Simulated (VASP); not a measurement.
# ErTe3 (Cmcm) in VASP: single point with PBEsol

Aim: the single point of ErTe3 with PBEsol.

Everything below comes from runs of VASP 6.6.1. Logs are shortened: lines on timing, memory, paths and dates and some standing lists are left out, and cuts for length are marked.

## Step 1: The cell of the first run

Symmetry: Cmcm, No. 63, orthorhombic system. The conventional cell has a = 4.277 Å, b = 25.275 Å, c = 4.279 Å, α = 90.00°, β = 90.00°, γ = 90.00°. Within 4.1 Å of Er (site symmetry m2m) lie 9 Te at 3.14 to 3.28 Å. Within 4.3 Å of Te (site symmetry m2m) lie 14 Te at 3.02 to 4.28 Å and 2 Er at 3.28 Å. Te (site symmetry m2m) has 6 Te at 3.02 to 4.00 Å and 2 Er at 3.28 Å within 4.0 Å. Within 4.1 Å of Te (site symmetry m2m) lie 5 Er at 3.14 to 3.15 Å and 8 Te at 3.76 to 4.00 Å.

## Step 2: Single point, PBEsol, collinear spin, ferromagnetic start

INCAR

```
PREC     = Accurate       # precision mode
ENCUT    = 600            # plane-wave cutoff, eV
EDIFF    = 1E-6           # SCF threshold, eV
ISMEAR   = -1             # smearing method
SIGMA    = 0.05           # smearing width, eV
LREAL    = False          # projectors in reciprocal space
LASPH    = True           # aspherical terms in the spheres
NELM     = 200            # most SCF steps
ALGO     = Normal         # electronic algorithm
ISIF     = 2              # what is computed and relaxed
LWAVE    = False          # write WAVECAR
LCHARG   = False          # write CHGCAR
ISPIN    = 2              # spin polarisation
MAGMOM   = 2.25 2.25 0 0 0 0 0 0 # initial moments
LORBIT   = 11             # projections on sites
NUPDOWN  = 4.5            # fixed moment
LMAXMIX  = 6              # l up to which the mixer works
GGA      = PS             # functional
NBANDS   = 54             # bands
GGA_COMPAT= False        
KPAR     = 4
```

KPOINTS

```
Automatic mesh
0
Gamma
  5 5 5
```

POSCAR

```
ErTe3
1.0
    2.1386000000    -12.6375000000      0.0000000000
    2.1386000000     12.6375000000      0.0000000000
    0.0000000000      0.0000000000      4.2787000000
Er Te
2 6
Direct
    0.3298000000      0.6702000000      0.2500000000
    0.6702000000      0.3298000000      0.7500000000
    0.4281600000      0.5718400000      0.7500000000
    0.5718400000      0.4281600000      0.2500000000
    0.9280300000      0.0719700000      0.2500000000
    0.0719700000      0.9280300000      0.7500000000
    0.2056600000      0.7943400000      0.2500000000
    0.7943400000      0.2056600000      0.7500000000
```

Potentials or basis: VASP PAW PBE potentials, release 64 (Er, Te).

Launch:

```
cat potpaw_PBE.64/Er/POTCAR potpaw_PBE.64/Te/POTCAR > POTCAR
mpirun -np 4 vasp_std > vasp.out
```

OUTCAR:

```text
PREC = Accurate
   ENCUT = 600
   EDIFF = 1E-6
   ISMEAR = -1
   LREAL = False
   LASPH = True
   NELM = 200
   ISIF = 2
   ISPIN = 2
   LORBIT = 11
   NUPDOWN = 4.5
   GGA = PS

 ion  position               nearest neighbor table
   1  0.330  0.670  0.250-   7 3.14   8 3.15   8 3.15   8 3.15   8 3.15   5 3.28   5 3.28   3 3.28
                             3 3.28
   2  0.670  0.330  0.750-   8 3.14   7 3.15   7 3.15   7 3.15   7 3.15   6 3.28   6 3.28   4 3.28
                             4 3.28
   3  0.428  0.572  0.750-   5 3.02   5 3.02   5 3.02   5 3.02   1 3.28   1 3.28
   4  0.572  0.428  0.250-   6 3.02   6 3.02   6 3.02   6 3.02   2 3.28   2 3.28
   5  0.928  0.072  0.250-   3 3.02   3 3.02   3 3.02   3 3.02   1 3.28   1 3.28
   6  0.072  0.928  0.750-   4 3.02   4 3.02   4 3.02   4 3.02   2 3.28   2 3.28
   7  0.206  0.794  0.250-   1 3.14   2 3.15   2 3.15   2 3.15   2 3.15
   8  0.794  0.206  0.750-   2 3.14   1 3.15   1 3.15   1 3.15   1 3.15

  LATTYP: Found a base centered orthorhombic cell.
 ALAT       =     4.2772000000
 B/A-ratio  =     5.9092396895
 C/A-ratio  =     1.0003506967

  Lattice vectors:

 A1 = (   2.1386000000, -12.6375000000,   0.0000000000)
 A2 = (   2.1386000000,  12.6375000000,   0.0000000000)
 A3 = (   0.0000000000,   0.0000000000,   4.2787000000)

Analysis of symmetry for initial positions (statically):
=====================================================================
 Subroutine PRICEL returns:
 Original cell was already a primitive cell.

 Routine SETGRP: Setting up the symmetry group for a
 base centered orthorhombic supercell.

 Subroutine GETGRP returns: Found  8 space group operations
 (whereof  4 operations were pure point group operations)
 out of a pool of  8 trial point group operations.

The static configuration has the point symmetry C_2h.
 The point group associated with its full space group is D_2h.

Analysis of symmetry for dynamics (positions and initial velocities):
=====================================================================
 Subroutine PRICEL returns:
 Original cell was already a primitive cell.

 Routine SETGRP: Setting up the symmetry group for a
 base centered orthorhombic supercell.

 Subroutine GETGRP returns: Found  8 space group operations
 (whereof  4 operations were pure point group operations)
 out of a pool of  8 trial point group operations.

The dynamic configuration has the point symmetry C_2h.
 The point group associated with its full space group is D_2h.

Analysis of structural, dynamic, and magnetic symmetry:
=====================================================================
 Subroutine PRICEL returns:
 Original cell was already a primitive cell.

 Routine SETGRP: Setting up the symmetry group for a
 base centered orthorhombic supercell.

 Subroutine GETGRP returns: Found  8 space group operations
 (whereof  4 operations were pure point group operations)
 out of a pool of  8 trial point group operations.

The overall configuration has the point symmetry C_2h.
 The point group associated with its full space group is D_2h.

 Subroutine INISYM returns: Found  8 space group operations
 (whereof  4 operations are pure point group operations),
 and found     1 'primitive' translations

----------------------------------------------------------------------------------------

                                     Primitive cell

  volume of cell :     231.2771

  direct lattice vectors                    reciprocal lattice vectors
     2.138600000-12.637500000  0.000000000     0.233797812 -0.039564787  0.000000000
     2.138600000 12.637500000  0.000000000     0.233797812  0.039564787  0.000000000
     0.000000000  0.000000000  4.278700000     0.000000000  0.000000000  0.233715848

  length of vectors
    12.817176608 12.817176608  4.278700000     0.237121887  0.237121887  0.233715848

  position of ions in fractional coordinates (direct lattice)
     0.329800000  0.670200000  0.250000000
     0.670200000  0.329800000  0.750000000
     0.428160000  0.571840000  0.750000000
     0.571840000  0.428160000  0.250000000
     0.928030000  0.071970000  0.250000000
     0.071970000  0.928030000  0.750000000
     0.205660000  0.794340000  0.250000000
     0.794340000  0.205660000  0.750000000

  ion indices of the primitive-cell ions
   primitive index   ion index
                 1           1
                 2           2
                 3           3
                 4           4
                 5           5
                 6           6
                 7           7
                 8           8

----------------------------------------------------------------------------------------

 KPOINTS: Automatic mesh

Automatic generation of k-mesh.
 Grid dimensions read from file:
 generate k-points for:    5    5    5

 Generating k-lattice:

  Cartesian coordinates                     Fractional coordinates (reciprocal lattice)
     0.046759562 -0.007912957  0.000000000     0.200000000 -0.000000000  0.000000000
     0.046759562  0.007912957  0.000000000    -0.000000000  0.200000000  0.000000000
     0.000000000  0.000000000  0.046743170     0.000000000  0.000000000  0.200000000

  Length of vectors
     0.047424377  0.047424377  0.046743170

  Shift w.r.t. Gamma in fractional coordinates (k-lattice)
     0.000000000  0.000000000  0.000000000

 Subroutine IBZKPT returns following result:
 ===========================================

 Found     27 irreducible k-points:

 Following reciprocal coordinates:
            Coordinates               Weight
  0.000000  0.000000  0.000000      1.000000
  0.200000  0.000000  0.000000      4.000000
  0.400000  0.000000  0.000000      4.000000
  0.200000  0.200000  0.000000      2.000000
  0.400000  0.200000  0.000000      4.000000
 -0.400000  0.200000  0.000000      4.000000
[... 16 lines left out ...]
  0.400000  0.200000  0.400000      8.000000
 -0.400000  0.200000  0.400000      8.000000
 [... further k-points ...]
   k-points           NKPTS =     27   k-points in BZ     NKDIM =     27   number of bands    NBANDS=     54
   number of dos      NEDOS =    301   number of ions     NIONS =      8
   total plane-waves  NPLWV = 419904
   dimension x,y,z NGX =   108 NGY =  108 NGZ =   36
   dimension x,y,z NGXF=   216 NGYF=  216 NGZF=   72
   ions per type =               2   6
   NGX,Y,Z   is equivalent  to a cutoff of  14.01, 14.01, 13.99 a.u.
   NGXF,Y,Z  is equivalent  to a cutoff of  28.02, 28.02, 27.98 a.u.
 SYSTEM =  unknown system
   PREC   = accura    normal or accurate (medium, high low for compatibility)
   ISTART =      0    job   : 0-new  1-cont  2-samecut
   ICHARG =      2    charge: 1-file 2-atom 10-const
   ISPIN  =      2    spin polarized calculation?
   LNONCOLLINEAR =      F non collinear calculations
   LSORBIT =      F    spin-orbit coupling
   LASPH  =      T    aspherical Exc in radial PAW
   ENCUT  =  600.0 eV  44.10 Ry    6.64 a.u.  25.60 25.60  8.55*2*pi/ulx,y,z
   NELM   =    200;   NELMIN=  2; NELMDL= -5     # of ELM steps
   EDIFF  = 0.1E-05   stopping-criterion for ELM
   LREAL  =      F    real-space projection
   EDIFFG = 0.1E-04   stopping-criterion for IOM
   NSW    =      0    number of steps for IOM
   IBRION =     -1    ionic relax: 0-MD 1-quasi-New 2-CG
   NFREE  =      0    steps in history (QN), initial steepest desc. (CG)
   ISIF   =      2    stress and relaxation
   ISYM   =      2    0-nonsym 1-usesym 2-fastsym
   POTIM  = 0.5000    time-step for ionic-motion
   TEBEG  =    0.0;   TEEND  =   0.0 temperature during run
   PSTRESS=    0.0 pullay stress
   NELECT =      80.0000    total number of electrons
   NUPDOWN=       4.5000    fix difference up-down
   EMIN   =  10.00;   EMAX   =-10.00  energy-range for DOS
   EFERMI =   0.00;   METHOD = LEGACY
   ISMEAR =    -1;   SIGMA  =   0.05  broadening in eV -4-tet -1-fermi 0-gaus
   EFERMI_NEDOS =   21; number of points for ismear=-14 and -15
   IALGO  =     38    algorithm
   IMIX   =      4    mixing-type and parameters
     AMIX     =   0.40;   BMIX     =  1.00
     AMIX_MAG =   1.60;   BMIX_MAG =  1.00
  volume/ion in A,a.u.               =      28.91       195.09
  Fermi-wavevector in a.u.,A,eV,Ry     =   1.149196  2.171665 17.968543  1.320651
  Thomas-Fermi vector in A             =   2.285867
   LORBIT       =     11    0 simple, 1 ext, 2 COOP (PROOUT), +10 PAW based schemes
   GGA     = PS    functional components
   LHFCALC =     F    Hartree Fock is set to
   AEXX    =    0.0000 exact exchange contribution
   IVDW    =     0    specifies the selected vdW correction
   LEPSILON=     F    determine dielectric tensor
   LRPA    =     F    only Hartree local field effects (RPA)
 spin polarized calculation
  energy-cutoff  :      600.00
  volume of cell :      231.28
 maximum number of plane-waves:      7751
 NGX is ok and might be reduce to   108
   NGX = 51   NGY = 51   NGZ = 17

 number of electron      79.9999983 magnetization       4.4999997

 Free energy of the ion-electron system (eV)
  ---------------------------------------------------
  ext. energy  EPLUGINS =         0.00000000
  ---------------------------------------------------
  free energy    TOTEN  =       -38.99388842 eV

  energy without entropy =      -38.87771243  energy(sigma->0) =      -38.93580043

 E-fermi :   6.1509     XC(G=0): -10.1086

 val. band max:        6.1471936787   @ k =  -0.4000   0.2000   0.4000
 cond. band min:       5.7088400279   @ k =   0.4000   0.4000   0.0000
 fundamental gap:     -0.4383536507
 Fermi energy:         5.7017448720

 spin component 1

 k-point     1 :       0.0000    0.0000    0.0000
  band No.  band energies     occupation
      1     -43.2844      1.00000
      2     -43.2842      1.00000
      3     -17.3854      1.00000
      4     -17.3665      1.00000
      5     -17.3242      1.00000
      6     -17.3213      1.00000
[... 1309 lines left out ...]
     51       9.9364      0.00000
     52      10.2295      0.00000

 [... further k-points ...]

 spin component 2

 k-point     1 :       0.0000    0.0000    0.0000
  band No.  band energies     occupation
      1     -42.1789      1.00000
      2     -42.1786      1.00000
      3     -16.6274      1.00000
      4     -16.6047      1.00000
      5     -16.5405      1.00000
      6     -16.5371      1.00000
[... 1309 lines left out ...]
     51      10.0989      0.00000
     52      10.3893      0.00000

 [... further k-points ...]

 [bands above 52 left out]

------------------------ aborting loop because EDIFF is reached ----------------------------------------

  FORCE on cell =-STRESS in cart. coord.  units (eV):
  Direction    XX          YY          ZZ          XY          YZ          ZX
  --------------------------------------------------------------------------------------
  -------------------------------------------------------------------------------------
  Total       -0.5581167      0.8033358     -0.4072307      0.0000000      0.0000000      0.0000000
  in kB       -3.8663667      5.5651277     -2.8211001      0.0000000      0.0000000      0.0000000
  external PRESSURE =      -0.3741130 kB  Pullay stress =       0.0000000 kB

 VOLUME and BASIS-vectors are now :
 -----------------------------------------------------------------------------
  energy-cutoff  :      600.00
  volume of cell :      231.28
      direct lattice vectors                 reciprocal lattice vectors
     2.138600000-12.637500000  0.000000000     0.233797812 -0.039564787  0.000000000
     2.138600000 12.637500000  0.000000000     0.233797812  0.039564787  0.000000000
     0.000000000  0.000000000  4.278700000     0.000000000  0.000000000  0.233715848

 POSITION                                       TOTAL-FORCE (eV/Angst)
 -----------------------------------------------------------------------------------
      2.13860      4.30181      1.06967         0.000000      0.064189      0.000000
      2.13860     -4.30181      3.20902         0.000000     -0.064189      0.000000
      2.13860      1.81576      3.20902         0.000000      0.005917     -0.000000
      2.13860     -1.81576      1.06967         0.000000     -0.005917     -0.000000
      2.13860    -10.81846      1.06967         0.000000     -0.024767     -0.000000
      2.13860     10.81846      3.20902         0.000000      0.024767     -0.000000
      2.13860      7.43944      1.06967         0.000000      0.167520     -0.000000
      2.13860     -7.43944      3.20902         0.000000     -0.167520     -0.000000
 -----------------------------------------------------------------------------------
    total drift:                                0.000000      0.000000      0.000000

  FREE ENERGIE OF THE ION-ELECTRON SYSTEM (eV)
  ---------------------------------------------------
  free  energy   TOTEN  =       -38.9938884200 eV

  energy  without entropy=      -38.8777124326  energy(sigma->0) =      -38.93580043

 total charge

# of ion       s       p       d       f       tot
--------------------------------------------------
    1        2.058   5.765   0.413  11.327  19.563
    2        2.058   5.765   0.413  11.327  19.563
    3        1.420   1.863   0.050   0.000   3.334
    4        1.420   1.863   0.050   0.000   3.334
    5        1.421   1.865   0.050   0.000   3.335
    6        1.421   1.865   0.050   0.000   3.335
    7        1.357   2.060   0.023   0.000   3.440
    8        1.357   2.060   0.023   0.000   3.440
--------------------------------------------------
tot         12.512  23.106   1.072  22.654  59.345

 magnetization (x)

# of ion       s       p       d       f       tot
--------------------------------------------------
    1        0.001  -0.022   0.019   2.490   2.488
    2        0.001  -0.022   0.019   2.490   2.488
    3       -0.003  -0.036  -0.001   0.000  -0.040
    4       -0.003  -0.036  -0.001   0.000  -0.040
    5       -0.004  -0.035  -0.001   0.000  -0.040
    6       -0.004  -0.035  -0.001   0.000  -0.040
    7       -0.003  -0.075  -0.000   0.000  -0.079
    8       -0.003  -0.075  -0.000   0.000  -0.079
--------------------------------------------------
tot         -0.019  -0.335   0.032   4.980   4.659
```

Wall time 84 min (4 MPI ranks of AMD EPYC 7R13 (Zen 3), shared host); peak memory 1.6 GiB.

Results:

```
Free energy                                           : -38.9939 eV
Pressure                                              : 0.0 GPa
Largest force                                         : 0.168 eV/Å
Net moment                                            : 4.50 μB per cell
Site moments                                          : Er +2.49; Te -0.04, -0.08 (each value once) μB
Valence electrons inside the program's atomic spheres : Er 19.56; Te 3.33, 3.44 (each value once)
```

Forces on the atoms (eV/Å):
```
Er   0.000  0.064  0.000
Er   0.000 -0.064  0.000
Te   0.000  0.006  0.000
Te   0.000 -0.006  0.000
Te   0.000 -0.025  0.000
Te   0.000  0.025  0.000
Te   0.000  0.168  0.000
Te   0.000 -0.168  0.000
```

Stress tensor (GPa, compression positive):
```
-0.39  0.00  0.00
 0.00  0.56  0.00
 0.00  0.00 -0.28
```

Caveat: the magnetic or orbital state may not be the lowest; the PAW data sets were made with another functional, which shifts forces and pressure a little; spin-orbit coupling is left out, which moves the levels of the heavy elements; the total moment is fixed, so each spin has its own Fermi level and the state may be an excited one; semilocal functionals describe open f shells poorly, which spoils levels, moments and volumes. The state reached can hang on the start; a lower one may exist.
